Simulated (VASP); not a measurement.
# CrTe2: convergence with the plane-wave cutoff and precision settings, part 2 of 3

Aim: find what the plane-wave cutoff and precision settings change for CrTe2, and what they cost. The series runs use LDA. The start is a computed cell from the Materials Project.

VASP 6.6.1; LDA, spin-polarised from a ferromagnetic start (one magnetic atom a cell); plane waves and PAW (Cr_pv, Te).

Still holding for the runs below: The cell holds one magnetic atom, so no antiferromagnetic order fits into it. The k-mesh is coarse for a metal.

So far. Step 5 (Plane-wave cutoff: ENCUT = 270): Against the run before the energy moves by -30.10 meV an atom and the pressure by +4.96 GPa, after 16 cycles in 23 s.

## 6. Plane-wave cutoff: ENCUT = 310

The input, INCAR:

```
SYSTEM = CrTe2
PREC = Accurate
ENCUT = 310
EDIFF = 1E-06
NELM = 100
ISMEAR = -1
SIGMA = 0.05
LREAL = .FALSE.
ALGO = Normal
GGA = CA
NBANDS = 21
ISPIN = 2
MAGMOM = 3 0 0
LASPH = .TRUE.
LMAXMIX = 4
LORBIT = 11
LWAVE = .FALSE.
LCHARG = .FALSE.
KPAR = 4
ISIF = 2
```

The input, POSCAR:

```
CrTe2
1.0
    3.8632595901      0.0000000000      0.0000000000
   -1.9316297951      3.3456809465      0.0000000000
    0.0000000000      0.0000000000      6.1995532122
Cr Te
1 2
Direct
    0.0000000000      0.0000000000      0.5000000000
    0.3333333300      0.6666666700      0.2521245300
    0.6666666700      0.3333333300      0.7478754700
```

The input, KPOINTS:

```
Automatic mesh
0
Gamma
7 7 4
0 0 0
```

The projector-augmented-wave data sets are Cr_pv and Te (PBE family, release 64).

Run with:

```console
$ mpirun -np 4 vasp_std
```

The program printed:

```text
[... set-up lines as in an earlier step ...]
 entering main loop
       N       E                     dE             d eps       ncg     rms          rms(c)
DAV:   1     0.964484448505E+02    0.96448E+02   -0.93581E+03  2808   0.680E+02
DAV:   2    -0.147729671062E+02   -0.11122E+03   -0.10773E+03  2596   0.198E+02
DAV:   3    -0.197946300483E+02   -0.50217E+01   -0.49681E+01  2802   0.434E+01
DAV:   4    -0.198886023336E+02   -0.93972E-01   -0.93938E-01  3226   0.577E+00
[...]
DAV:  14    -0.183123317075E+02   -0.20807E-04   -0.45581E-05  2796   0.353E-02    0.371E-02
DAV:  15    -0.183123336969E+02   -0.19894E-05   -0.67106E-06  2627   0.118E-02    0.141E-02
DAV:  16    -0.183123335938E+02    0.10307E-06   -0.84795E-07  1504   0.567E-03
   1 F= -.18312334E+02 E0= -.18305074E+02  d E =-.145193E-01  mag=     2.4409
```

The job ended after 17 s (4 MPI ranks of AMD EPYC 7R43, shared host; peak memory 0.54 GiB; 67 s of CPU time).

From OUTCAR (step 6):

```text
  Total       -3.1229120     -3.1229120     -2.7475295      0.0000000      0.0000000      0.0000000
  in kB      -62.4412411    -62.4412411    -54.9356337      0.0000000      0.0000000      0.0000000
  external PRESSURE =     -59.9393720 kB  Pullay stress =       0.0000000 kB

 POSITION                                       TOTAL-FORCE (eV/Angst)
 -----------------------------------------------------------------------------------
      0.00000      0.00000      3.09978         0.000000      0.000000      0.000000
     -0.00000      2.23045      1.56306        -0.000000      0.000000      0.377078
      1.93163      1.11523      4.63649         0.000000      0.000000     -0.377078
 -----------------------------------------------------------------------------------
    total drift:                               -0.000000     -0.000000      0.000000

  FREE ENERGIE OF THE ION-ELECTRON SYSTEM (eV)
  ---------------------------------------------------
  free  energy   TOTEN  =       -18.3123335938 eV

  energy  without entropy=      -18.2978142795  energy(sigma->0) =      -18.30507394

 magnetization (x)
# of ion       s       p       d       tot
------------------------------------------
    1        0.031   0.018   2.589   2.638
    2       -0.002  -0.141   0.006  -0.137
    3       -0.002  -0.141   0.006  -0.137
--------------------------------------------------
tot          0.027  -0.264   2.602   2.365

[... 1 part as in an earlier step ...]

[... 2 further parts left out ...]
[key lines of the parts left out:]
E-fermi :   5.8670
```

Against the run before the energy moves by -7.60 meV an atom and the pressure by +1.38 GPa, after 16 cycles in 17 s.

## 7. Plane-wave cutoff: ENCUT = 350

INCAR: that of step 6 with these lines changed.

```diff
@@ -2,3 +2,3 @@
 PREC = Accurate
-ENCUT = 310
+ENCUT = 350
 EDIFF = 1E-06
```

POSCAR is that of step 6.

KPOINTS is that of step 6.

Run with:

```console
$ mpirun -np 4 vasp_std
```

The program printed:

```text
[... set-up lines as in an earlier step ...]
 entering main loop
       N       E                     dE             d eps       ncg     rms          rms(c)
DAV:   1     0.102328847155E+03    0.10233E+03   -0.99585E+03  2800   0.744E+02
DAV:   2    -0.141461779459E+02   -0.11648E+03   -0.11257E+03  2542   0.204E+02
DAV:   3    -0.197816163546E+02   -0.56354E+01   -0.55643E+01  2831   0.458E+01
DAV:   4    -0.198863937142E+02   -0.10478E+00   -0.10473E+00  3107   0.618E+00
[...]
DAV:  14    -0.183091946899E+02   -0.20383E-04   -0.43248E-05  2877   0.345E-02    0.368E-02
DAV:  15    -0.183091966454E+02   -0.19555E-05   -0.66543E-06  2606   0.118E-02    0.139E-02
DAV:  16    -0.183091965349E+02    0.11048E-06   -0.89266E-07  1534   0.588E-03
   1 F= -.18309197E+02 E0= -.18301940E+02  d E =-.145136E-01  mag=     2.4412
```

The job ended after 19 s (4 MPI ranks; peak memory 0.59 GiB; 73 s of CPU time).

Parts of OUTCAR (step 7):

```text
  Total       -3.1539949     -3.1539949     -2.7818641      0.0000000      0.0000000      0.0000000
  in kB      -63.0627293    -63.0627293    -55.6221398      0.0000000      0.0000000      0.0000000
  external PRESSURE =     -60.5825328 kB  Pullay stress =       0.0000000 kB

 POSITION                                       TOTAL-FORCE (eV/Angst)
 -----------------------------------------------------------------------------------
      0.00000      0.00000      3.09978         0.000000      0.000000      0.000000
     -0.00000      2.23045      1.56306         0.000000     -0.000000      0.378548
      1.93163      1.11523      4.63649        -0.000000      0.000000     -0.378548
 -----------------------------------------------------------------------------------
    total drift:                               -0.000000     -0.000000     -0.000000

  FREE ENERGIE OF THE ION-ELECTRON SYSTEM (eV)
  ---------------------------------------------------
  free  energy   TOTEN  =       -18.3091965349 eV

  energy  without entropy=      -18.2946829099  energy(sigma->0) =      -18.30193972

 magnetization (x)
# of ion       s       p       d       tot
------------------------------------------
    1        0.031   0.018   2.590   2.639
    2       -0.002  -0.141   0.006  -0.137
    3       -0.002  -0.141   0.006  -0.137
--------------------------------------------------
tot          0.027  -0.265   2.603   2.366

[... 1 part as in an earlier step ...]

[... 2 further parts left out ...]
[key lines of the parts left out:]
E-fermi :   5.8665
```

Against the run before the energy moves by +1.04 meV an atom and the pressure by -0.06 GPa, after 16 cycles in 19 s.

## 8. Plane-wave cutoff: ENCUT = 430

INCAR: that of step 7 with these lines changed.

```diff
@@ -2,3 +2,3 @@
 PREC = Accurate
-ENCUT = 350
+ENCUT = 430
 EDIFF = 1E-06
```

POSCAR is that of step 7.

KPOINTS is that of step 7.

Run with:

```console
$ mpirun -np 4 vasp_std
```

The program printed:

```text
[... set-up lines as in an earlier step ...]
 entering main loop
       N       E                     dE             d eps       ncg     rms          rms(c)
DAV:   1     0.121416691065E+03    0.12142E+03   -0.10841E+04  2728   0.868E+02
DAV:   2    -0.129916096388E+02   -0.13441E+03   -0.12957E+03  2547   0.223E+02
DAV:   3    -0.197481160903E+02   -0.67565E+01   -0.66654E+01  2844   0.513E+01
DAV:   4    -0.198760944623E+02   -0.12798E+00   -0.12785E+00  3070   0.692E+00
[...]
DAV:  14    -0.182988896709E+02   -0.20292E-04   -0.42863E-05  2845   0.349E-02    0.369E-02
DAV:  15    -0.182988914315E+02   -0.17606E-05   -0.66006E-06  2608   0.118E-02    0.140E-02
DAV:  16    -0.182988913191E+02    0.11245E-06   -0.94831E-07  1579   0.611E-03
   1 F= -.18298891E+02 E0= -.18291640E+02  d E =-.145021E-01  mag=     2.4418
```

It took 37 s on 4 MPI ranks; peak memory 0.67 GiB.

From OUTCAR (step 8):

```text
  Total       -3.1723894     -3.1723894     -2.7982748      0.0000000     -0.0000000      0.0000000
  in kB      -63.4305184    -63.4305184    -55.9502633      0.0000000     -0.0000000      0.0000000
  external PRESSURE =     -60.9371000 kB  Pullay stress =       0.0000000 kB

 POSITION                                       TOTAL-FORCE (eV/Angst)
 -----------------------------------------------------------------------------------
      0.00000      0.00000      3.09978         0.000000      0.000000      0.000000
     -0.00000      2.23045      1.56306         0.000000      0.000000      0.380525
      1.93163      1.11523      4.63649        -0.000000     -0.000000     -0.380525
 -----------------------------------------------------------------------------------
    total drift:                                0.000000     -0.000000      0.000000

  FREE ENERGIE OF THE ION-ELECTRON SYSTEM (eV)
  ---------------------------------------------------
  free  energy   TOTEN  =       -18.2988913191 eV

  energy  without entropy=      -18.2843892448  energy(sigma->0) =      -18.29164028

 magnetization (x)
# of ion       s       p       d       tot
------------------------------------------
    1        0.031   0.018   2.592   2.641
    2       -0.002  -0.141   0.006  -0.137
    3       -0.002  -0.141   0.006  -0.137
--------------------------------------------------
tot          0.027  -0.265   2.605   2.368

[... 1 part as in an earlier step ...]

[... 2 further parts left out ...]
[key lines of the parts left out:]
E-fermi :   5.8652
```

Against the run before the energy moves by +3.43 meV an atom and the pressure by -0.04 GPa, after 16 cycles in 37 s.

## 9. Plane-wave cutoff: ENCUT = 530

INCAR: that of step 8 with these lines changed.

```diff
@@ -2,3 +2,3 @@
 PREC = Accurate
-ENCUT = 430
+ENCUT = 530
 EDIFF = 1E-06
```

POSCAR is that of step 8.

KPOINTS is that of step 8.

Run with:

```console
$ mpirun -np 4 vasp_std
```

The program printed:

```text
[... set-up lines as in an earlier step ...]
 entering main loop
       N       E                     dE             d eps       ncg     rms          rms(c)
DAV:   1     0.146030790843E+03    0.14603E+03   -0.11864E+04  2584   0.102E+03
DAV:   2    -0.114148569500E+02   -0.15745E+03   -0.15220E+03  2507   0.249E+02
DAV:   3    -0.197086863884E+02   -0.82938E+01   -0.81211E+01  2844   0.582E+01
DAV:   4    -0.198724847092E+02   -0.16380E+00   -0.16348E+00  2901   0.789E+00
[...]
DAV:  14    -0.182970996763E+02   -0.20660E-04   -0.42884E-05  2854   0.355E-02    0.371E-02
DAV:  15    -0.182971016603E+02   -0.19841E-05   -0.67999E-06  2639   0.121E-02    0.142E-02
DAV:  16    -0.182971015426E+02    0.11769E-06   -0.10060E-06  1519   0.641E-03
   1 F= -.18297102E+02 E0= -.18289852E+02  d E =-.144989E-01  mag=     2.4419
```

It took 53 s on 4 MPI ranks; peak memory 0.8 GiB.

From OUTCAR (step 9):

```text
  Total       -3.1052474     -3.1052474     -2.7310695      0.0000000      0.0000000     -0.0000000
  in kB      -62.0880439    -62.0880439    -54.6065236      0.0000000      0.0000000     -0.0000000
  external PRESSURE =     -59.5942038 kB  Pullay stress =       0.0000000 kB

 POSITION                                       TOTAL-FORCE (eV/Angst)
 -----------------------------------------------------------------------------------
      0.00000      0.00000      3.09978        -0.000000      0.000000      0.000000
     -0.00000      2.23045      1.56306         0.000000      0.000000      0.380443
      1.93163      1.11523      4.63649        -0.000000     -0.000000     -0.380443
 -----------------------------------------------------------------------------------
    total drift:                                0.000000      0.000000      0.000000

  FREE ENERGIE OF THE ION-ELECTRON SYSTEM (eV)
  ---------------------------------------------------
  free  energy   TOTEN  =       -18.2971015426 eV

  energy  without entropy=      -18.2826026359  energy(sigma->0) =      -18.28985209

 magnetization (x)
# of ion       s       p       d       tot
------------------------------------------
    1        0.031   0.018   2.593   2.641
    2       -0.002  -0.141   0.006  -0.137
    3       -0.002  -0.141   0.006  -0.137
--------------------------------------------------
tot          0.027  -0.264   2.605   2.368

[... 1 part as in an earlier step ...]

[... 2 further parts left out ...]
[key lines of the parts left out:]
E-fermi :   5.8650
```

Against the run before the energy moves by +0.60 meV an atom and the pressure by +0.13 GPa, after 16 cycles in 53 s.

## 10. The plane-wave cutoff series as a table

This step: convergence of LDA results with the cutoff; plane waves and PAW (VASP 6.6.1).

No new run; the numbers come from the runs before.

Differences are taken from the run with ENCUT = 530. Results of the series, by row:

| setting | status | energy less the reference (meV/atom) | pressure (GPa) | largest force difference (meV/Å) | moment (μB) | SCF cycles | wall time (s) |
| --- | --- | --- | --- | --- | --- | --- | --- |
| ENCUT = 160 | converged | 2126 | -131.8 | 326.8 | 2.538 | 16 | 8.2 |
| ENCUT = 200 | converged | 302.3 | -36.97 | 28.26 | 2.466 | 16 | 9.2 |
| ENCUT = 240 | converged | 32.62 | -12.33 | 1.825 | 2.447 | 16 | 13.4 |
| ENCUT = 270 | converged | 2.525 | -7.372 | 4.014 | 2.442 | 16 | 23 |
| ENCUT = 310 | converged | -5.074 | -5.994 | 3.365 | 2.441 | 16 | 17.4 |
| ENCUT = 350 | converged | -4.029 | -6.058 | 1.895 | 2.441 | 16 | 19 |
| ENCUT = 430 | converged | -0.5961 | -6.094 | 0.082 | 2.442 | 16 | 37 |
| ENCUT = 530 | converged | 0 | -5.959 | 0 | 2.442 | 16 | 53 |

## 11. Precision settings: PREC = Low

This step: LDA, spin-polarised from a ferromagnetic start (one magnetic atom a cell); plane waves and PAW (Cr_pv, Te) (VASP 6.6.1).

PREC sets the FFT grids, and LREAL, ADDGRID and LASPH trade speed for accuracy.

INCAR: that of step 9 with these lines changed.

```diff
@@ -1,4 +1,4 @@
 SYSTEM = CrTe2
-PREC = Accurate
-ENCUT = 530
+PREC = Low
+ENCUT = 400
 EDIFF = 1E-06
```

POSCAR is that of step 9.

KPOINTS is that of step 9.

Run with:

```console
$ mpirun -np 4 vasp_std
```

The program printed:

```text
[... set-up lines as in an earlier step ...]
 entering main loop
       N       E                     dE             d eps       ncg     rms          rms(c)
DAV:   1     0.114382565898E+03    0.11438E+03   -0.10671E+04  2768   0.825E+02
DAV:   2    -0.133321697393E+02   -0.12771E+03   -0.12331E+03  2555   0.215E+02
DAV:   3    -0.197569140102E+02   -0.64247E+01   -0.63567E+01  2817   0.495E+01
DAV:   4    -0.198791751801E+02   -0.12226E+00   -0.12219E+00  3052   0.676E+00
DAV:   5    -0.198818201176E+02   -0.26449E-02   -0.26445E-02  3173   0.914E-01    0.153E+01
DAV:   6    -0.281184338311E+02   -0.82366E+01   -0.11011E+02  2687   0.513E+01    0.357E+01
DAV:   7    -0.181066928495E+02    0.10012E+02   -0.69614E+01  2602   0.541E+01    0.784E+00
DAV:   8    -0.182672817207E+02   -0.16059E+00   -0.15489E+00  2657   0.657E+00    0.363E+00
DAV:   9    -0.182885167633E+02   -0.21235E-01   -0.34212E-01  2775   0.286E+00    0.179E+00
DAV:  10    -0.183015177822E+02   -0.13001E-01   -0.62246E-02  2745   0.117E+00    0.669E-01
DAV:  11    -0.183011080916E+02    0.40969E-03   -0.48081E-03  2862   0.359E-01    0.441E-01
DAV:  12    -0.183019176305E+02   -0.80954E-03   -0.18227E-03  2732   0.303E-01    0.145E-01
DAV:  13    -0.183019550431E+02   -0.37413E-04   -0.38864E-04  2878   0.113E-01    0.685E-02
DAV:  14    -0.183019751005E+02   -0.20057E-04   -0.42654E-05  2853   0.345E-02    0.366E-02
DAV:  15    -0.183019767967E+02   -0.16962E-05   -0.64607E-06  2588   0.116E-02    0.138E-02
DAV:  16    -0.183019766939E+02    0.10282E-06   -0.88667E-07  1504   0.591E-03
   1 F= -.18301977E+02 E0= -.18294723E+02  d E =-.145073E-01  mag=     2.4416
```

Run time: 23 s. Hardware: 4 MPI ranks; peak memory 0.48 GiB.

OUTCAR, selected parts (step 11):

```text
   ENCUT  =  400.0 eV  29.40 Ry    5.42 a.u.   6.30  6.30 10.11*2*pi/ulx,y,z

   NELECT =      24.0000    total number of electrons

 E-fermi :   5.8655

 spin component 1
 k-point     1 :       0.0000    0.0000    0.0000
  band No.  band energies     occupation
    ...
      7       3.4025      1.00000
      8       3.4026      1.00000
      9       4.8105      1.00000
     10       4.8105      1.00000
     11       5.1017      1.00000
     12       6.8272      0.00000
     13       6.8273      0.00000
     14       7.1655      0.00000
     15       8.2663      0.00000
     16       8.2663      0.00000
    ...

 k-point     2 :       0.1429   -0.0000    0.0000
  band No.  band energies     occupation
    ...
      7       3.1159      1.00000
      8       3.4653      1.00000
      9       4.4163      1.00000
     10       4.6558      1.00000
     11       4.9825      1.00000
     12       5.9240      0.23690
     13       6.5005      0.00000
     14       6.7069      0.00000
     15       7.9185      0.00000
     16       8.2967      0.00000
    ...

  Total       -3.2149078     -3.2149078     -2.8087543      0.0000000      0.0000000      0.0000000
  in kB      -64.2806563    -64.2806563    -56.1597965      0.0000000      0.0000000      0.0000000
  external PRESSURE =     -61.5737030 kB  Pullay stress =       0.0000000 kB

 POSITION                                       TOTAL-FORCE (eV/Angst)
 -----------------------------------------------------------------------------------
      0.00000      0.00000      3.09978        -0.000000      0.000000     -0.000000
     -0.00000      2.23045      1.56306        -0.000000      0.000000      0.380061
      1.93163      1.11523      4.63649         0.000000     -0.000000     -0.380061
 -----------------------------------------------------------------------------------
    total drift:                                0.000000     -0.000000      0.000000

  FREE ENERGIE OF THE ION-ELECTRON SYSTEM (eV)
  ---------------------------------------------------
  free  energy   TOTEN  =       -18.3019766939 eV

  energy  without entropy=      -18.2874694316  energy(sigma->0) =      -18.29472306

 magnetization (x)
# of ion       s       p       d       tot
------------------------------------------
    1        0.031   0.018   2.592   2.641
    2       -0.002  -0.141   0.006  -0.137
    3       -0.002  -0.141   0.006  -0.137
--------------------------------------------------
tot          0.027  -0.265   2.605   2.367

[... 5 parts as in an earlier step ...]

[... 16 further parts left out ...]
```

This step gave:

```
pressure : -6.157 GPa
```

The series starts at -6.0982 eV an atom and -6.16 GPa, after 16 cycles in 23 s.

## 12. Precision settings: PREC = Medium

INCAR: that of step 11 with these lines changed.

```diff
@@ -1,3 +1,3 @@
 SYSTEM = CrTe2
-PREC = Low
+PREC = Medium
 ENCUT = 400
```

POSCAR is that of step 11.

KPOINTS is that of step 11.

Run with:

```console
$ mpirun -np 4 vasp_std
```

The program printed:

```text
[... set-up lines as in an earlier step ...]
 entering main loop
       N       E                     dE             d eps       ncg     rms          rms(c)
DAV:   1     0.114382155544E+03    0.11438E+03   -0.10671E+04  2768   0.825E+02
DAV:   2    -0.133324324979E+02   -0.12771E+03   -0.12331E+03  2555   0.215E+02
DAV:   3    -0.197571343195E+02   -0.64247E+01   -0.63567E+01  2817   0.495E+01
DAV:   4    -0.198793930339E+02   -0.12226E+00   -0.12219E+00  3052   0.676E+00
[...]
DAV:  14    -0.183022700871E+02   -0.20049E-04   -0.42622E-05  2853   0.345E-02    0.366E-02
DAV:  15    -0.183022717837E+02   -0.16965E-05   -0.64640E-06  2588   0.116E-02    0.138E-02
DAV:  16    -0.183022716818E+02    0.10189E-06   -0.88718E-07  1504   0.591E-03
   1 F= -.18302272E+02 E0= -.18295019E+02  d E =-.145061E-01  mag=     2.4416
```

It took 24 s on 4 MPI ranks; peak memory 0.51 GiB; 85 s of CPU time.

From OUTCAR (step 12):

```text
  Total       -3.1869637     -3.1869637     -2.8111285      0.0000000      0.0000000     -0.0000000
  in kB      -63.7219259    -63.7219259    -56.2072677      0.0000000      0.0000000     -0.0000000
  external PRESSURE =     -61.2170399 kB  Pullay stress =       0.0000000 kB

 POSITION                                       TOTAL-FORCE (eV/Angst)
 -----------------------------------------------------------------------------------
      0.00000      0.00000      3.09978        -0.000000      0.000000      0.000000
     -0.00000      2.23045      1.56306         0.000000     -0.000000      0.380672
      1.93163      1.11523      4.63649        -0.000000      0.000000     -0.380672
 -----------------------------------------------------------------------------------
    total drift:                               -0.000000      0.000000      0.000000

  FREE ENERGIE OF THE ION-ELECTRON SYSTEM (eV)
  ---------------------------------------------------
  free  energy   TOTEN  =       -18.3022716818 eV

  energy  without entropy=      -18.2877655887  energy(sigma->0) =      -18.29501864

[... 3 parts as in an earlier step ...]

[... 1 further part left out ...]
[key lines of the parts left out:]
E-fermi :   5.8655
```

Against the first of the series the energy moves by -0.10 meV an atom and the pressure by +0.04 GPa, after 16 cycles in 24 s.

(Part 2 of 3 ends here.)

[Lines on the potential files, build, host, timing and source positions are cut from VASP's logs without a mark.]

[Logs are printed without paths, hosts, clocks, repeated set-up lines and the standing remarks that a program may print on its own settings, such as how far it seeks lower states.]

[Hosts, paths, dates, database ids (printed as entryN), source tags and the programs' standing remarks are cut or masked in the printed files.]

[A measured line is paired with the nearest computed mode of its activity, which favours agreement.]

[In band tables of VASP the shares of atoms and orbitals are scaled to a sum of 1 inside the atoms' spheres.]
